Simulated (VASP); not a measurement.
# NiPt3 (Pm-3m) in VASP: a series of runs

Runs on NiPt3. Level: PBEsol. Tasks: single point.

Program: VASP 6.6.1. These are calculated values, not measurements. Logs are shortened: lines on timing, memory, paths and dates and some standing lists are left out, and cuts for length are marked.

## (1) The cell of the first run

It takes space group Pm-3m (No. 221, cubic). The conventional cell has a = 3.855 Å, b = 3.855 Å, c = 3.855 Å, α = 90.00°, β = 90.00°, γ = 90.00°. Ni (site symmetry m-3m) has 12 Pt at 2.73 Å within 3.6 Å. Pt (site symmetry 4/mmm) has 4 Ni at 2.73 Å and 8 Pt at 2.73 Å within 3.6 Å.

## (2) Single point, PBEsol, collinear spin, zero start

The input, INCAR:

```
ALGO = Normal
EDIFF = 1E-7
ENCUT = 520
GGA = PS
ISIF = 2
ISMEAR = -1
ISPIN = 2
LASPH = True
LCHARG = True
LELF = True
LMAXMIX = 4
LORBIT = 11
LREAL = False
LVHAR = True
LWAVE = False
MAGMOM = 0 0 0 0
NBANDS = 32
NELM = 150
NUPDOWN = 0.0
PREC = Accurate
SIGMA = 0.15
```

The input, KPOINTS:

```
k-points
0
Gamma
  6 6 6
```

The input, POSCAR:

```
NiPt3
1.0
    3.8550400000      0.0000000000      0.0000000000
    0.0000000000      3.8550400000      0.0000000000
    0.0000000000      0.0000000000      3.8550400000
Ni Pt
1 3
Direct
    0.0000000000      0.0000000000      0.0000000000
    0.0000000000      0.5000000000      0.5000000000
    0.5000000000      0.0000000000      0.5000000000
    0.5000000000      0.5000000000      0.0000000000
```

Potentials or basis: VASP PAW PBE potentials, release 64 (Ni, Pt).

Command:

```
> cat potpaw_PBE.64/Ni/POTCAR potpaw_PBE.64/Pt/POTCAR > POTCAR
> mpirun -np 1 vasp_std > vasp.out
```

OUTCAR:

```text
EDIFF = 1E-7
   ENCUT = 520
   GGA = PS
   ISIF = 2
   ISMEAR = -1
   ISPIN = 2
   LASPH = True
   LORBIT = 11
   LREAL = False
   NELM = 150
   NUPDOWN = 0.0
   PREC = Accurate

 ion  position               nearest neighbor table
   1  0.000  0.000  0.000-   2 2.73   3 2.73   4 2.73   2 2.73   3 2.73   2 2.73   4 2.73   2 2.73
                             3 2.73   4 2.73   3 2.73   4 2.73
   2  0.000  0.500  0.500-   1 2.73   3 2.73   4 2.73   1 2.73   4 2.73   1 2.73   3 2.73   1 2.73
                             3 2.73   4 2.73   4 2.73   3 2.73
   3  0.500  0.000  0.500-   1 2.73   2 2.73   4 2.73   1 2.73   4 2.73   2 2.73   4 2.73   4 2.73
                             1 2.73   2 2.73   1 2.73   2 2.73
   4  0.500  0.500  0.000-   1 2.73   2 2.73   3 2.73   2 2.73   3 2.73   1 2.73   3 2.73   3 2.73
                             1 2.73   2 2.73   2 2.73   1 2.73

  LATTYP: Found a simple cubic cell.
 ALAT       =     3.8550400000

  Lattice vectors:

 A1 = (   3.8550400000,   0.0000000000,   0.0000000000)
 A2 = (   0.0000000000,   3.8550400000,   0.0000000000)
 A3 = (   0.0000000000,   0.0000000000,   3.8550400000)

Analysis of symmetry for initial positions (statically):
=====================================================================
 Subroutine PRICEL returns:
 Original cell was already a primitive cell.

 Routine SETGRP: Setting up the symmetry group for a
 simple cubic supercell.

 Subroutine GETGRP returns: Found 48 space group operations
 (whereof 48 operations were pure point group operations)
 out of a pool of 48 trial point group operations.

The static configuration has the point symmetry O_h .

Analysis of symmetry for dynamics (positions and initial velocities):
=====================================================================
 Subroutine PRICEL returns:
 Original cell was already a primitive cell.

 Routine SETGRP: Setting up the symmetry group for a
 simple cubic supercell.

 Subroutine GETGRP returns: Found 48 space group operations
 (whereof 48 operations were pure point group operations)
 out of a pool of 48 trial point group operations.

The dynamic configuration has the point symmetry O_h .

Analysis of structural, dynamic, and magnetic symmetry:
=====================================================================
 Subroutine PRICEL returns:
 Original cell was already a primitive cell.

 Routine SETGRP: Setting up the symmetry group for a
 simple cubic supercell.

 Subroutine GETGRP returns: Found 48 space group operations
 (whereof 48 operations were pure point group operations)
 out of a pool of 48 trial point group operations.

The overall configuration has the point symmetry O_h .

 Subroutine INISYM returns: Found 48 space group operations
 (whereof 48 operations are pure point group operations),
 and found     1 'primitive' translations

----------------------------------------------------------------------------------------

                                     Primitive cell

  volume of cell :      57.2910

  direct lattice vectors                    reciprocal lattice vectors
     3.855040000  0.000000000  0.000000000     0.259400681  0.000000000  0.000000000
     0.000000000  3.855040000  0.000000000     0.000000000  0.259400681  0.000000000
     0.000000000  0.000000000  3.855040000     0.000000000  0.000000000  0.259400681

  length of vectors
     3.855040000  3.855040000  3.855040000     0.259400681  0.259400681  0.259400681

  position of ions in fractional coordinates (direct lattice)
     0.000000000  0.000000000  0.000000000
     0.000000000  0.500000000  0.500000000
     0.500000000  0.000000000  0.500000000
     0.500000000  0.500000000  0.000000000

  ion indices of the primitive-cell ions
   primitive index   ion index
                 1           1
                 2           2
                 3           3
                 4           4

----------------------------------------------------------------------------------------

 KPOINTS: k-points

Automatic generation of k-mesh.
 Grid dimensions read from file:
 generate k-points for:    6    6    6

 Generating k-lattice:

  Cartesian coordinates                     Fractional coordinates (reciprocal lattice)
     0.043233447  0.000000000  0.000000000     0.166666667  0.000000000  0.000000000
     0.000000000  0.043233447  0.000000000     0.000000000  0.166666667  0.000000000
     0.000000000  0.000000000  0.043233447     0.000000000  0.000000000  0.166666667

  Length of vectors
     0.043233447  0.043233447  0.043233447

  Shift w.r.t. Gamma in fractional coordinates (k-lattice)
     0.000000000  0.000000000  0.000000000

 Subroutine IBZKPT returns following result:
 ===========================================

 Found     20 irreducible k-points:

 Following reciprocal coordinates:
            Coordinates               Weight
  0.000000  0.000000  0.000000      1.000000
  0.166667  0.000000  0.000000      6.000000
  0.333333  0.000000  0.000000      6.000000
  0.500000  0.000000  0.000000      3.000000
  0.166667  0.166667  0.000000     12.000000
  0.333333  0.166667  0.000000     24.000000
[... 12 lines left out ...]
  0.500000  0.500000  0.333333      6.000000
  0.500000  0.500000  0.500000      1.000000
   k-points           NKPTS =     20   k-points in BZ     NKDIM =     20   number of bands    NBANDS=     32
   number of dos      NEDOS =    301   number of ions     NIONS =      4
   total plane-waves  NPLWV =  27000
   dimension x,y,z NGX =    30 NGY =   30 NGZ =   30
   dimension x,y,z NGXF=    60 NGYF=   60 NGZF=   60
   ions per type =               1   3
   NGX,Y,Z   is equivalent  to a cutoff of  12.94, 12.94, 12.94 a.u.
   NGXF,Y,Z  is equivalent  to a cutoff of  25.87, 25.87, 25.87 a.u.
 SYSTEM =  unknown system
   PREC   = accura    normal or accurate (medium, high low for compatibility)
   ISTART =      0    job   : 0-new  1-cont  2-samecut
   ICHARG =      2    charge: 1-file 2-atom 10-const
   ISPIN  =      2    spin polarized calculation?
   LNONCOLLINEAR =      F non collinear calculations
   LSORBIT =      F    spin-orbit coupling
   LASPH  =      T    aspherical Exc in radial PAW
   ENCUT  =  520.0 eV  38.22 Ry    6.18 a.u.   7.17  7.17  7.17*2*pi/ulx,y,z
   NELM   =    150;   NELMIN=  2; NELMDL= -5     # of ELM steps
   EDIFF  = 0.1E-06   stopping-criterion for ELM
   LREAL  =      F    real-space projection
   EDIFFG = 0.1E-05   stopping-criterion for IOM
   NSW    =      0    number of steps for IOM
   IBRION =     -1    ionic relax: 0-MD 1-quasi-New 2-CG
   NFREE  =      0    steps in history (QN), initial steepest desc. (CG)
   ISIF   =      2    stress and relaxation
   ISYM   =      2    0-nonsym 1-usesym 2-fastsym
   POTIM  = 0.5000    time-step for ionic-motion
   TEBEG  =    0.0;   TEEND  =   0.0 temperature during run
   PSTRESS=    0.0 pullay stress
   NELECT =      40.0000    total number of electrons
   NUPDOWN=       0.0000    fix difference up-down
   EMIN   =  10.00;   EMAX   =-10.00  energy-range for DOS
   EFERMI =   0.00;   METHOD = LEGACY
   ISMEAR =    -1;   SIGMA  =   0.15  broadening in eV -4-tet -1-fermi 0-gaus
   EFERMI_NEDOS =   21; number of points for ismear=-14 and -15
   IALGO  =     38    algorithm
   IMIX   =      4    mixing-type and parameters
     AMIX     =   0.40;   BMIX     =  1.00
     AMIX_MAG =   1.60;   BMIX_MAG =  1.00
  volume/ion in A,a.u.               =      14.32        96.65
  Fermi-wavevector in a.u.,A,eV,Ry     =   1.452332  2.744510 28.698341  2.109269
  Thomas-Fermi vector in A             =   2.569726
   LORBIT       =     11    0 simple, 1 ext, 2 COOP (PROOUT), +10 PAW based schemes
   GGA     = PS    functional components
   LHFCALC =     F    Hartree Fock is set to
   AEXX    =    0.0000 exact exchange contribution
   IVDW    =     0    specifies the selected vdW correction
   LEPSILON=     F    determine dielectric tensor
   LRPA    =     F    only Hartree local field effects (RPA)
 spin polarized calculation
  energy-cutoff  :      520.00
  volume of cell :       57.29
 maximum number of plane-waves:      1568
 NGX is ok and might be reduce to    30
   NGX = 15   NGY = 15   NGZ = 15

 number of electron      40.0000009 magnetization      -0.0000000

 number of electron      40.0000009 magnetization       0.0000000

 Free energy of the ion-electron system (eV)
  ---------------------------------------------------
  ext. energy  EPLUGINS =         0.00000000
  ---------------------------------------------------
  free energy    TOTEN  =       -27.47250900 eV

  energy without entropy =      -27.00089983  energy(sigma->0) =      -27.23670441

 E-fermi :  10.4232     XC(G=0): -13.4584

 val. band max:       10.4199537855   @ k =   0.5000   0.1667   0.1667
 cond. band min:      10.4314049443   @ k =   0.5000   0.0000   0.0000
 fundamental gap:      0.0114511589
 Fermi energy:        10.4231644486

 spin component 1

 k-point     1 :       0.0000    0.0000    0.0000
  band No.  band energies     occupation
      1       0.4443      1.00000
      2       3.1702      1.00000
      3       4.2399      1.00000
      4       4.2399      1.00000
      5       4.2399      1.00000
      6       4.2761      1.00000
[... 24 lines left out ...]
     31      23.1682      0.00000
     32      23.1682      0.00000

 k-point     2 :       0.1667    0.0000    0.0000
  band No.  band energies     occupation
      1       0.8089      1.00000
      2       3.4078      1.00000
      3       4.3410      1.00000
      4       4.3566      1.00000
      5       4.4555      1.00000
      6       4.4555      1.00000
[... 24 lines left out ...]
     31      22.3532      0.00000
     32      23.3682      0.00000
[... 593 lines left out ...]
     31      26.3474      0.00000
     32      26.3474      0.00000

 k-point    20 :       0.5000    0.5000    0.5000
  band No.  band energies     occupation
      1       3.5232      1.00000
      2       3.5436      1.00000
      3       3.5436      1.00000
      4       3.5436      1.00000
      5       6.5179      1.00000
      6       6.5179      1.00000
[... 24 lines left out ...]
     31      25.9624      0.00000
     32      25.9624      0.00000
 Fermi energy:        10.4231642579

 spin component 2

 k-point     1 :       0.0000    0.0000    0.0000
  band No.  band energies     occupation
      1       0.4443      1.00000
      2       3.1702      1.00000
      3       4.2399      1.00000
      4       4.2399      1.00000
      5       4.2399      1.00000
      6       4.2761      1.00000
[... 24 lines left out ...]
     31      23.1682      0.00000
     32      23.1682      0.00000

 k-point     2 :       0.1667    0.0000    0.0000
  band No.  band energies     occupation
      1       0.8089      1.00000
      2       3.4078      1.00000
      3       4.3410      1.00000
      4       4.3566      1.00000
      5       4.4555      1.00000
      6       4.4555      1.00000
[... 24 lines left out ...]
     31      22.3532      0.00000
     32      23.3682      0.00000
[... 593 lines left out ...]
     31      26.3474      0.00000
     32      26.3474      0.00000

 k-point    20 :       0.5000    0.5000    0.5000
  band No.  band energies     occupation
      1       3.5232      1.00000
      2       3.5436      1.00000
      3       3.5436      1.00000
      4       3.5436      1.00000
      5       6.5179      1.00000
      6       6.5179      1.00000
[... 24 lines left out ...]
     31      25.9624      0.00000
     32      25.9624      0.00000

------------------------ aborting loop because EDIFF is reached ----------------------------------------

  FORCE on cell =-STRESS in cart. coord.  units (eV):
  Direction    XX          YY          ZZ          XY          YZ          ZX
  --------------------------------------------------------------------------------------
  -------------------------------------------------------------------------------------
  Total       -2.1140922     -2.1140922     -2.1140922      0.0000000      0.0000000     -0.0000000
  in kB      -59.1218275    -59.1218275    -59.1218275      0.0000000      0.0000000     -0.0000000
  external PRESSURE =     -59.1218275 kB  Pullay stress =       0.0000000 kB

 VOLUME and BASIS-vectors are now :
 -----------------------------------------------------------------------------
  energy-cutoff  :      520.00
  volume of cell :       57.29
      direct lattice vectors                 reciprocal lattice vectors
     3.855040000  0.000000000  0.000000000     0.259400681  0.000000000  0.000000000
     0.000000000  3.855040000  0.000000000     0.000000000  0.259400681  0.000000000
     0.000000000  0.000000000  3.855040000     0.000000000  0.000000000  0.259400681

 POSITION                                       TOTAL-FORCE (eV/Angst)
 -----------------------------------------------------------------------------------
      0.00000      0.00000      0.00000         0.000000      0.000000      0.000000
      0.00000      1.92752      1.92752         0.000000      0.000000      0.000000
      1.92752      0.00000      1.92752         0.000000      0.000000      0.000000
      1.92752      1.92752      0.00000         0.000000      0.000000      0.000000
 -----------------------------------------------------------------------------------
    total drift:                                0.000000      0.000000     -0.000000

  FREE ENERGIE OF THE ION-ELECTRON SYSTEM (eV)
  ---------------------------------------------------
  free  energy   TOTEN  =       -27.4725090028 eV

  energy  without entropy=      -27.0008998257  energy(sigma->0) =      -27.23670441

 total charge

# of ion       s       p       d       tot
------------------------------------------
    1        0.393   0.414   8.323   9.130
    2        0.662   0.625   8.021   9.308
    3        0.662   0.625   8.021   9.308
    4        0.662   0.625   8.021   9.308
--------------------------------------------------
tot          2.379   2.289  32.387  37.055

 magnetization (x)

# of ion       s       p       d       tot
------------------------------------------
    1        0.000   0.000  -0.000  -0.000
    2        0.000  -0.000   0.000   0.000
    3        0.000  -0.000   0.000   0.000
    4        0.000  -0.000   0.000   0.000
--------------------------------------------------
tot          0.000   0.000  -0.000   0.000
```

Wall time 55 s (1 thread of AMD EPYC 9R14 (Zen 4), shared host); peak memory 0.19 GiB.

Results:

```yaml
Free_energy: -27.4725 eV
Pressure: -5.9 GPa
Net_moment: 0.00 μB per cell
Valence_electrons_inside_the_program's_atomic_spheres: Ni 9.13; Pt 9.31
```

Caveat: the PAW data sets were made with another functional, which shifts forces and pressure a little; spin-orbit coupling is left out, which moves the levels of the heavy elements; the total moment is fixed, so each spin has its own Fermi level.

## (3) Single point, PBEsol, collinear spin, ferromagnetic start

The input, INCAR:

```
SYSTEM = NiPt3
  ALGO = Normal
  EDIFF = 1E-6
  ENCUT = 520
  GGA = PS
  ISIF = 2
  ISMEAR = -1
  ISPIN = 2
  LASPH = .TRUE.
  LCHARG = .FALSE.
  LMAXMIX = 4
  LORBIT = 11
  LREAL = .FALSE.
  LWAVE = .FALSE.
  MAGMOM = 0.31 0.05 0.05 0.05
  NBANDS = 32
  NELM = 150
  NUPDOWN = 0.4
  PREC = Accurate
  SIGMA = 0.15
```

The input, KPOINTS:

```
k-points
0
G
  6 6 6
  0 0 0
```

POSCAR is that of step 2.

Potentials or basis: VASP PAW PBE potentials, release 64 (Ni, Pt).

Command:

```
> cat potpaw_PBE.64/Ni/POTCAR potpaw_PBE.64/Pt/POTCAR > POTCAR
> mpirun -np 1 vasp_std > vasp.out
```

Run time: 58 s. Hardware: 1 thread of AMD EPYC 9R14 (Zen 4), shared host; peak memory 0.19 GiB.

The run converged. Its results:

```
Free energy                                           : -27.4737 eV
Pressure                                              : -5.9 GPa
Net moment                                            : 0.40 μB per cell
Site moments                                          : Ni +0.27; Pt +0.04 μB
Valence electrons inside the program's atomic spheres : Ni 9.13; Pt 9.31
```

Caveat: the PAW data sets were made with another functional, which shifts forces and pressure a little; spin-orbit coupling is left out, which moves the levels of the heavy elements; the total moment is fixed, so each spin has its own Fermi level.

## (4) Single point, PBEsol, collinear spin, ferromagnetic start

The input, INCAR:

```
ALGO = Normal
EDIFF = 1E-6
ENCUT = 520
GGA = PS
ISIF = 2
ISMEAR = -1
ISPIN = 2
LASPH = T
LCHARG = T
LELF = T
LMAXMIX = 4
LORBIT = 11
LREAL = F
LVHAR = T
LWAVE = F
MAGMOM = 0.5 0.1 0.1 0.1
NBANDS = 32
NELM = 150
NUPDOWN = 0.7
PREC = Accurate
SIGMA = 0.15
```

The input, KPOINTS:

```
k-points
0
Gamma
  6 6 6
```

POSCAR is that of step 3.

Command:

```
> cat potpaw_PBE.64/Ni/POTCAR potpaw_PBE.64/Pt/POTCAR > POTCAR
> mpirun -np 1 vasp_std > vasp.out
```

Wall time 56 s (1 thread of AMD EPYC 9R14 (Zen 4), shared host); peak memory 0.19 GiB.

Results (log left out):

| Item | Value |
| --- | --- |
| Free energy | -27.4742 eV |
| Pressure | -5.6 GPa |
| Net moment | 0.70 μB per cell |
| Site moments | Ni +0.44; Pt +0.09 μB |
| Valence electrons inside the program's atomic spheres | Ni 9.12; Pt 9.31 |

Caveat: the PAW data sets were made with another functional, which shifts forces and pressure a little; spin-orbit coupling is left out, which moves the levels of the heavy elements; the total moment is fixed, so each spin has its own Fermi level.

## (5) Overview

```tsv
spin	fixed moment (μB)	pressure (GPa)	moment (μB)
collinear, zero start	0.0	-5.9	0.00
collinear, ferromagnetic start	0.4	-5.9	0.40
collinear, ferromagnetic start	0.7	-5.6	0.70
```

Alike in all rows: task single point; level PBEsol; potentials or basis VASP PAW PBE potentials, release 64 (Ni, Pt); cell as given; k mesh 6 × 6 × 6; cutoff (eV) 520; smearing fermi-dirac 0.15 eV.

Caveats: the PAW data sets were made with another functional, which shifts forces and pressure a little; spin-orbit coupling is left out, which moves the levels of the heavy elements; the total moment is fixed, so each spin has its own Fermi level.

Absolute energies hang on the potentials; compare differences alone.
